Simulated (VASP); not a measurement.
Input of a VASP 6.6.1 run:

INCAR

```
SYSTEM = HfPt
PREC = Accurate
ENCUT = 520
EDIFF = 1E-7
ISMEAR = -1
SIGMA = 0.05
LREAL = .False.
LASPH = .True.
NELM = 60
ALGO = Normal
ISIF = 2
LWAVE = .False.
LCHARG = .False.
LDIPOL = .True.
IDIPOL = 3
DIPOL = 0.5 0.5 0.500
GGA = PE
NBANDS = 72
```

The input KPOINTS:

```
regular mesh
0
Gamma
  8 6 1
  0 0 0
```

The input POSCAR:

```
HfPt
1.0
    3.3697090200      0.0000000000      0.0000000000
    0.0000000000      4.2631372000      0.0000000000
    0.0000000000      0.0000000000     28.5584578291
Pt Hf
6 6
Direct
    0.0000000000      0.2500000000      0.2626192228
    0.5000000000      0.7500000000      0.3760064907
    0.5000000000      0.2500000000      0.4433063660
    0.0000000000      0.7500000000      0.5566936340
    0.0000000000      0.2500000000      0.6239935093
    0.5000000000      0.7500000000      0.7373807772
    0.5000000000      0.7500000000      0.2803950975
    0.0000000000      0.2500000000      0.3582306161
    0.0000000000      0.7500000000      0.4610822407
    0.5000000000      0.2500000000      0.5389177593
    0.5000000000      0.7500000000      0.6417693839
    0.0000000000      0.2500000000      0.7196049025
```

Potentials or basis: VASP PAW PBE potentials, release 64 (Pt, Hf_pv).

The run is started by

```bash
$ cat potpaw_PBE.64/Pt/POTCAR potpaw_PBE.64/Hf_pv/POTCAR > POTCAR
$ mpirun -np 1 vasp_std > vasp.out
```

**Question.** Estimate the largest force.

**Answer.** 0.534 eV/Å.

**Question.** Estimate the band gap on the k mesh.

**Answer.** None (metal or under the smearing width).

Forces on the atoms (eV/Å):
```
Pt   0.000  0.000  0.534
Pt   0.000  0.000 -0.451
Pt   0.000  0.000 -0.187
Pt   0.000  0.000  0.187
Pt   0.000  0.000  0.451
Pt   0.000  0.000 -0.534
Hf   0.000  0.000  0.181
Hf   0.000  0.000 -0.461
Hf   0.000  0.000  0.072
Hf   0.000  0.000 -0.072
Hf   0.000  0.000  0.461
Hf   0.000  0.000 -0.181
```

Spin-orbit coupling is left out, which matters for the levels of Hf, Pt.

The PBE single point behind this (12 atoms in its input) needed 20 min of wall time on one MPI rank of Intel Xeon 6975P-C (Granite Rapids). The host was shared with other jobs, which can slow a run.
